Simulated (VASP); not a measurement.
# CuPd (Skaergaardite): accuracy against cost in the PAW data sets and SCF solver, part 2 of 3

How sensitive are energy, pressure and forces of CuPd (Skaergaardite) to the PAW data sets and SCF solver? The atoms are off their equilibrium sites, so that forces can be compared too. The series runs use r2SCAN. The atoms of the start are displaced at random from the sites of a Pm-3m cell.

VASP 6.6.1, plane waves and PAW; the level of theory is named at each step.

Still holding for the runs below: This run has no spin polarisation. Its electron count is odd, so without a moment it is a metal by construction. The k-mesh is coarse for a metal.

So far. Step 6 (PAW data sets: GW 64: Cu sv GW Pd sv GW): With 37 valence electrons the pressure is -3.63 GPa, -1.89 GPa from the first of the series, after 17 cycles in 2.5 min. Step 8 (SCF solver: ALGO = Normal): The series starts at -17.0079 eV an atom and -1.74 GPa, after 14 cycles in 68 s.

The database entry behind the starting cell differs from later determinations by our own check (about 0.35 % long), so it need not match the best structure at ambient conditions.

## 9. SCF solver: ALGO = Fast

Level of this step: r2SCAN; plane waves and PAW (Cu, Pd) (VASP).

The input, INCAR:

```
SYSTEM = CuPd
PREC = Accurate
ENCUT = 400
EDIFF = 1E-06
NELM = 100
ISMEAR = -1
SIGMA = 0.05
LREAL = .FALSE.
ALGO = Fast
METAGGA = R2SCAN
LASPH = .TRUE.
NBANDS = 16
LORBIT = 11
LWAVE = .FALSE.
LCHARG = .FALSE.
KPAR = 2
ISIF = 2
```

The input, POSCAR:

```
CuPd
1.0
    2.9880000000      0.0000000000      0.0000000000
    0.0000000000      2.9880000000      0.0000000000
    0.0000000000      0.0000000000      2.9880000000
Cu Pd
1 1
Direct
   -0.0004850000     -0.0106670000      0.0069510000
    0.4860310000      0.4876470000      0.4945850000
```

The input, KPOINTS:

```
Automatic mesh
0
Gamma
9 9 9
0 0 0
```

The projector-augmented-wave data sets are Cu and Pd (PBE family, release 64).

On the command line:

```sh
$ mpirun -np 2 vasp_std
```

The log of the run:

```text
[... set-up lines as in an earlier step ...]
 entering main loop
       N       E                     dE             d eps       ncg     rms          rms(c)
[... 5 cycles as in an earlier step ...]
RMM:   6    -0.357022872797E+02    0.39936E+01   -0.15549E+01 13352   0.682E+01    0.905E+00
RMM:   7    -0.339964951052E+02    0.17058E+01   -0.38124E+00 12996   0.352E+01    0.247E+00
RMM:   8    -0.340321578719E+02   -0.35663E-01   -0.13481E-01 13247   0.574E+00    0.155E+00
RMM:   9    -0.340272419423E+02    0.49159E-02   -0.61429E-02 13191   0.452E+00    0.863E-01
[...]
RMM:  14    -0.340223321960E+02   -0.34490E-04   -0.41633E-05 13967   0.839E-02    0.102E-01
RMM:  15    -0.340222475194E+02    0.84677E-04   -0.18916E-04 16218   0.144E-01    0.353E-02
RMM:  16    -0.340222474953E+02    0.24071E-07   -0.85986E-06 13018   0.404E-02
   1 F= -.34022247E+02 E0= -.34015766E+02  d E =-.129623E-01
```

It took 99 s on 2 MPI ranks of Intel Xeon 6975P-C (Granite Rapids), shared host; peak memory 0.43 GiB.

From OUTCAR (step 9):

```text
  Total       -0.2418359     -0.1797533     -0.2109123      0.0044449      0.0054064      0.0356309
  in kB      -14.5241113    -10.7955730    -12.6669099      0.2669489      0.3246959      2.1399088
  external PRESSURE =     -12.6621981 kB  Pullay stress =       0.0000000 kB

 POSITION                                       TOTAL-FORCE (eV/Angst)
 -----------------------------------------------------------------------------------
      2.98655      2.95613      0.02077        -0.260156     -0.034096     -0.236921
      1.45226      1.45709      1.47782         0.260156      0.034096      0.236921
 -----------------------------------------------------------------------------------
    total drift:                               -0.000662     -0.002715      0.001865

  FREE ENERGIE OF THE ION-ELECTRON SYSTEM (eV)
  ---------------------------------------------------
  free  energy   TOTEN  =       -34.0222474953 eV

  energy  without entropy=      -34.0092851850  energy(sigma->0) =      -34.01576634

[... 2 parts as in an earlier step ...]

[... 1 further part left out ...]
[key lines of the parts left out:]
E-fermi :   8.1634
```

Against the first of the series the energy moves by -0.01 meV an atom and the pressure by +0.47 GPa, after 16 cycles in 99 s.

## 10. SCF solver: ALGO = VeryFast

Changes to INCAR since step 9:

```diff
@@ -8,3 +8,3 @@
 LREAL = .FALSE.
-ALGO = Fast
+ALGO = VeryFast
 METAGGA = R2SCAN
```

POSCAR is that of step 9.

KPOINTS is that of step 9.

On the command line:

```sh
$ mpirun -np 2 vasp_std
```

The log of the run:

```text
[... set-up lines as in an earlier step ...]
 entering main loop
       N       E                     dE             d eps       ncg     rms          rms(c)
RMM:   1     0.119470547745E+03    0.11947E+03   -0.64603E+03  5840   0.138E+03
RMM:   2    -0.990916382863E+01   -0.12938E+03   -0.14168E+03  5840   0.276E+02
RMM:   3    -0.294478664469E+02   -0.19539E+02   -0.13880E+02  5840   0.130E+02
RMM:   4    -0.368044440486E+02   -0.73566E+01   -0.39505E+01  5840   0.952E+01
[...]
RMM:  21    -0.340222431629E+02    0.26128E-04   -0.59045E-05 14673   0.137E-01    0.105E-02
RMM:  22    -0.340222461203E+02   -0.29574E-05   -0.21265E-05 14933   0.465E-02    0.297E-03
RMM:  23    -0.340222461219E+02   -0.15984E-08   -0.30472E-06 10911   0.203E-02
   1 F= -.34022246E+02 E0= -.34015760E+02  d E =-.129727E-01
```

It took 2.4 min on 2 MPI ranks; peak memory 0.42 GiB.

From OUTCAR (step 10):

```text
  Total       -0.1796574     -0.1179175     -0.1488360      0.0044529      0.0053931      0.0356638
  in kB      -10.7898099     -7.0818546     -8.9387513      0.2674294      0.3238996      2.1418876
  external PRESSURE =      -8.9368053 kB  Pullay stress =       0.0000000 kB

 POSITION                                       TOTAL-FORCE (eV/Angst)
 -----------------------------------------------------------------------------------
      2.98655      2.95613      0.02077        -0.263299     -0.034424     -0.239751
      1.45226      1.45709      1.47782         0.263299      0.034424      0.239751
 -----------------------------------------------------------------------------------
    total drift:                                0.000532     -0.002518      0.003062

  FREE ENERGIE OF THE ION-ELECTRON SYSTEM (eV)
  ---------------------------------------------------
  free  energy   TOTEN  =       -34.0222461219 eV

  energy  without entropy=      -34.0092734349  energy(sigma->0) =      -34.01575978

[... 2 parts as in an earlier step ...]

[... 1 further part left out ...]
[key lines of the parts left out:]
E-fermi :   8.1639
```

Against the first of the series the energy stays within 0.01 meV an atom; the pressure moves by +0.85 GPa, after 23 cycles in 2.4 min.

## 11. SCF solver: ALGO = All

Changes to INCAR since step 10:

```diff
@@ -8,3 +8,3 @@
 LREAL = .FALSE.
-ALGO = VeryFast
+ALGO = All
 METAGGA = R2SCAN
```

POSCAR is that of step 10.

KPOINTS is that of step 10.

On the command line:

```sh
$ mpirun -np 2 vasp_std
```

The log of the run:

```text
[... set-up lines as in an earlier step ...]
 entering main loop
       N       E                     dE             d eps       ncg     rms           ort
DAV:   1     0.697615557824E+02    0.69762E+02   -0.99405E+03  5840   0.181E+03
DAV:   2    -0.369169648839E+02   -0.10668E+03   -0.10078E+03  5840   0.272E+02
DAV:   3    -0.396483279494E+02   -0.27314E+01   -0.26857E+01  5840   0.538E+01
DAV:   4    -0.396940839120E+02   -0.45756E-01   -0.45743E-01  5840   0.548E+00
DAV:   5    -0.396959263109E+02   -0.18424E-02   -0.18424E-02  5840   0.113E+00
SDA:   6    -0.276833834205E+02    0.12013E+02   -0.18424E-02  5840   0.848E+02   0.000E+00
 gam= 0.000 g(H,U,f)=  0.481E+02 0.362E+02 0.538E+00 ort(H,U,f) = 0.000E+00 0.000E+00 0.000E+00
 gam= 0.000 trial= 0.400  step=  0.1425 mean=  0.4000
CGA:   7    -0.329257770868E+02   -0.52424E+01   -0.60450E+01  5840   0.370E+01  -0.754E+01
 gam= 0.044 g(H,U,f)=  0.282E+01 0.854E+00 0.280E-01 ort(H,U,f) =-0.919E+01 0.153E+01 0.123E+00
 gam= 0.044 trial= 0.374  step=  0.4763 mean=  0.3743
[...]
SDA:  21    -0.340222474216E+02   -0.17209E-07   -0.17948E-07  5840   0.101E-04   0.113E-04
 gam= 0.000 g(H,U,f)=  0.675E-05 0.321E-05 0.132E-06 ort(H,U,f) = 0.761E-05 0.356E-05 0.152E-06
 gam= 0.000 trial= 0.456  step=  0.0984 mean=  0.4557
  continued last = 0.135  step=  0.0446 harm=  0.0493 4th-ord=  0.0446
  continued last = 0.060  step=  0.0216 harm=  0.0261 4th-ord=  0.0216
  continued last = 0.027  step=  0.0099 harm=  0.0127 4th-ord=  0.0104 spline=  0.0099
  continued last = 0.012  step=  0.0045 harm=  0.0058 4th-ord=  0.0048 spline=  0.0045
  continued last = 0.005  step=  0.0021 harm=  0.0027 4th-ord=  0.0022 spline=  0.0021
  continued last = 0.002  step=  0.0009 harm=  0.0028 4th-ord=  0.0010 spline=  0.0009
  continued last = 0.001  step=  0.0004 harm=  0.0140 4th-ord=  0.0004 spline=  0.0004
  continued last = 0.000  step=  0.0002 harm=  0.0140 4th-ord= -0.0006 spline=  0.0002
  steps along line     -0.45575E-04   0.45575E-04   0.45575E+00   0.13504E+00   0.60016E-01   0.26674E-01   0.11855E-01   0.52689E-02   0.23417E-02   0.10408E-02   0.46257E-03
  energies along line   0.45982E-09  -0.45982E-09   0.60518E-05   0.50374E-06   0.90105E-07   0.13249E-07   0.16598E-08  -0.35698E-09   0.50022E-11   0.19918E-09   0.30195E-09
 final diagonalization occupied
   1 F= -.34022247E+02 E0= -.34015758E+02  d E =-.129783E-01
```

Run time: 2.2 min. Hardware: 2 MPI ranks; peak memory 0.62 GiB.

Parts of OUTCAR (step 11):

```text
  Total       -0.1682601     -0.1064656     -0.1373988      0.0044682      0.0053901      0.0356995
  in kB      -10.1053182     -6.3940824     -8.2518585      0.2683528      0.3237162      2.1440279
  external PRESSURE =      -8.2504197 kB  Pullay stress =       0.0000000 kB

 POSITION                                       TOTAL-FORCE (eV/Angst)
 -----------------------------------------------------------------------------------
      2.98655      2.95613      0.02077        -0.263429     -0.034444     -0.239874
      1.45226      1.45709      1.47782         0.263429      0.034444      0.239874
 -----------------------------------------------------------------------------------
    total drift:                                0.000931     -0.002448      0.003398

  FREE ENERGIE OF THE ION-ELECTRON SYSTEM (eV)
  ---------------------------------------------------
  free  energy   TOTEN  =       -34.0222474216 eV

  energy  without entropy=      -34.0092691434  energy(sigma->0) =      -34.01575828

[... 2 parts as in an earlier step ...]

[... 1 further part left out ...]
[key lines of the parts left out:]
E-fermi :   8.1601
```

Against the first of the series the energy stays within 0.01 meV an atom; the pressure moves by +0.91 GPa, after 21 cycles in 2.2 min.

## 12. SCF solver: ALGO = Damped

Changes to INCAR since step 11:

```diff
@@ -8,3 +8,3 @@
 LREAL = .FALSE.
-ALGO = All
+ALGO = Damped
 METAGGA = R2SCAN
```

POSCAR is that of step 11.

KPOINTS is that of step 11.

On the command line:

```sh
$ mpirun -np 2 vasp_std
```

The log of the run:

```text
[... set-up lines as in an earlier step ...]
 entering main loop
       N       E                     dE             d eps       ncg     rms           ort
DAV:   1     0.146800409268E+03    0.14680E+03   -0.90399E+03  5840   0.181E+03
DAV:   2     0.542254405741E+01   -0.14138E+03   -0.13492E+03  5840   0.357E+02
DAV:   3    -0.327277428019E+02   -0.38150E+02   -0.36494E+02  5840   0.171E+02
DAV:   4    -0.391509671940E+02   -0.64232E+01   -0.61963E+01  5840   0.721E+01
[...]
DMP:  24    -0.340222430316E+02   -0.44303E-06   -0.19055E-05  5840   0.565E-05  -0.232E-05
DMP:  25    -0.340222456599E+02   -0.26283E-05   -0.86464E-06  5840   0.162E-05   0.141E-05
DMP:  26    -0.340222461190E+02   -0.45908E-06   -0.58242E-06  5840   0.924E-06   0.139E-05
 final diagonalization occupied
   1 F= -.34022246E+02 E0= -.34015759E+02  d E =-.129736E-01
```

The job ended after 1.8 min (2 MPI ranks; peak memory 0.61 GiB; 3.5 min of CPU time).

OUTCAR, selected parts (step 12):

```text
  Total       -0.2164420     -0.1546805     -0.1855914      0.0044694      0.0053966      0.0356781
  in kB      -12.9990103     -9.2897571    -11.1461978      0.2684192      0.3241062      2.1427471
  external PRESSURE =     -11.1449884 kB  Pullay stress =       0.0000000 kB

 POSITION                                       TOTAL-FORCE (eV/Angst)
 -----------------------------------------------------------------------------------
      2.98655      2.95613      0.02077        -0.262588     -0.034338     -0.239116
      1.45226      1.45709      1.47782         0.262588      0.034338      0.239116
 -----------------------------------------------------------------------------------
    total drift:                               -0.000474     -0.002635      0.002128

  FREE ENERGIE OF THE ION-ELECTRON SYSTEM (eV)
  ---------------------------------------------------
  free  energy   TOTEN  =       -34.0222461190 eV

  energy  without entropy=      -34.0092725254  energy(sigma->0) =      -34.01575932

[... 2 parts as in an earlier step ...]

[... 1 further part left out ...]
[key lines of the parts left out:]
E-fermi :   8.1640
```

Against the first of the series the energy stays within 0.01 meV an atom; the pressure moves by +0.62 GPa, after 26 cycles in 1.8 min.

## 13. SCF solver: AMIX = 0.1, BMIX = 0.01

Changes to INCAR since step 12:

```diff
@@ -8,3 +8,3 @@
 LREAL = .FALSE.
-ALGO = Damped
+ALGO = Normal
 METAGGA = R2SCAN
@@ -17 +17,3 @@
 ISIF = 2
+AMIX = 0.1
+BMIX = 0.01
```

POSCAR is that of step 12.

KPOINTS is that of step 12.

On the command line:

```sh
$ mpirun -np 2 vasp_std
```

The log of the run:

```text
[... set-up lines as in an earlier step ...]
 entering main loop
       N       E                     dE             d eps       ncg     rms          rms(c)
[... 5 cycles as in an earlier step ...]
DAV:   6    -0.340148962306E+02    0.56810E+01   -0.39722E+00 12600   0.572E+01    0.502E+00
DAV:   7    -0.340591164005E+02   -0.44220E-01   -0.12804E-01 18712   0.615E+00    0.441E+00
DAV:   8    -0.340329741226E+02    0.26142E-01   -0.13659E-01 16048   0.849E+00    0.242E+00
DAV:   9    -0.340799917614E+02   -0.47018E-01   -0.14181E-01 15976   0.553E+00    0.190E+00
[...]
DAV:  16    -0.340222438097E+02    0.30618E-04   -0.49745E-05 15000   0.185E-01    0.162E-02
DAV:  17    -0.340222469504E+02   -0.31406E-05   -0.57943E-06 15976   0.366E-02    0.738E-03
DAV:  18    -0.340222472108E+02   -0.26048E-06   -0.13278E-07  7104   0.406E-03
   1 F= -.34022247E+02 E0= -.34015756E+02  d E =-.129825E-01
```

Wall time 89 s (2 MPI ranks); peak memory 0.44 GiB.

From OUTCAR (step 13):

```text
  Total       -0.2723911     -0.2105597     -0.2415475      0.0044668      0.0053908      0.0357122
  in kB      -16.3591879    -12.6457333    -14.5067921      0.2682634      0.3237570      2.1447911
  external PRESSURE =     -14.5039044 kB  Pullay stress =       0.0000000 kB

 POSITION                                       TOTAL-FORCE (eV/Angst)
 -----------------------------------------------------------------------------------
      2.98655      2.95613      0.02077        -0.262314     -0.034307     -0.238860
      1.45226      1.45709      1.47782         0.262314      0.034307      0.238860
 -----------------------------------------------------------------------------------
    total drift:                               -0.000710     -0.002651      0.001903

  FREE ENERGIE OF THE ION-ELECTRON SYSTEM (eV)
  ---------------------------------------------------
  free  energy   TOTEN  =       -34.0222472108 eV

  energy  without entropy=      -34.0092647455  energy(sigma->0) =      -34.01575598

[... 2 parts as in an earlier step ...]

[... 1 further part left out ...]
[key lines of the parts left out:]
E-fermi :   8.1653
```

Against the first of the series the energy stays within 0.01 meV an atom; the pressure moves by +0.29 GPa, after 18 cycles in 89 s.

## 14. SCF solver: AMIX = 0.8

Changes to INCAR since step 13:

```diff
@@ -17,3 +17,2 @@
 ISIF = 2
-AMIX = 0.1
-BMIX = 0.01
+AMIX = 0.8
```

POSCAR is that of step 13.

KPOINTS is that of step 13.

On the command line:

```sh
$ mpirun -np 2 vasp_std
```

The log of the run:

```text
[... set-up lines as in an earlier step ...]
 entering main loop
       N       E                     dE             d eps       ncg     rms          rms(c)
[... 5 cycles as in an earlier step ...]
DAV:   6    -0.412710026001E+02   -0.15751E+01   -0.59377E+01 11680   0.299E+02    0.158E+01
DAV:   7    -0.341668832017E+02    0.71041E+01   -0.15668E+01 14440   0.111E+02    0.490E+00
DAV:   8    -0.340726445014E+02    0.94239E-01   -0.10209E+00 16816   0.149E+01    0.218E+00
DAV:   9    -0.341051383067E+02   -0.32494E-01   -0.85906E-01 12984   0.458E+01    0.251E+00
[...]
DAV:  13    -0.340222636766E+02    0.12098E-04   -0.21593E-04 17696   0.378E-01    0.285E-02
DAV:  14    -0.340222475917E+02    0.16085E-04   -0.45552E-05 16600   0.322E-01    0.550E-03
DAV:  15    -0.340222475565E+02    0.35191E-07   -0.86596E-06 17592   0.728E-02
   1 F= -.34022248E+02 E0= -.34015760E+02  d E =-.129757E-01
```

It took 74 s on 2 MPI ranks; peak memory 0.43 GiB.

[end of part 2 of 3]

[Lines on the potential files, build, host, timing and source positions are cut from VASP's logs without a mark.]

[Logs are printed without paths, hosts, clocks, repeated set-up lines and the standing remarks that a program may print on its own settings, such as how far it seeks lower states.]

[Hosts, paths, dates, database ids (printed as entryN), source tags and the programs' standing remarks are cut or masked in the printed files.]

[A measured line is paired with the nearest computed mode of its activity, which favours agreement.]

[In band tables of VASP the shares of atoms and orbitals are scaled to a sum of 1 inside the atoms' spheres.]
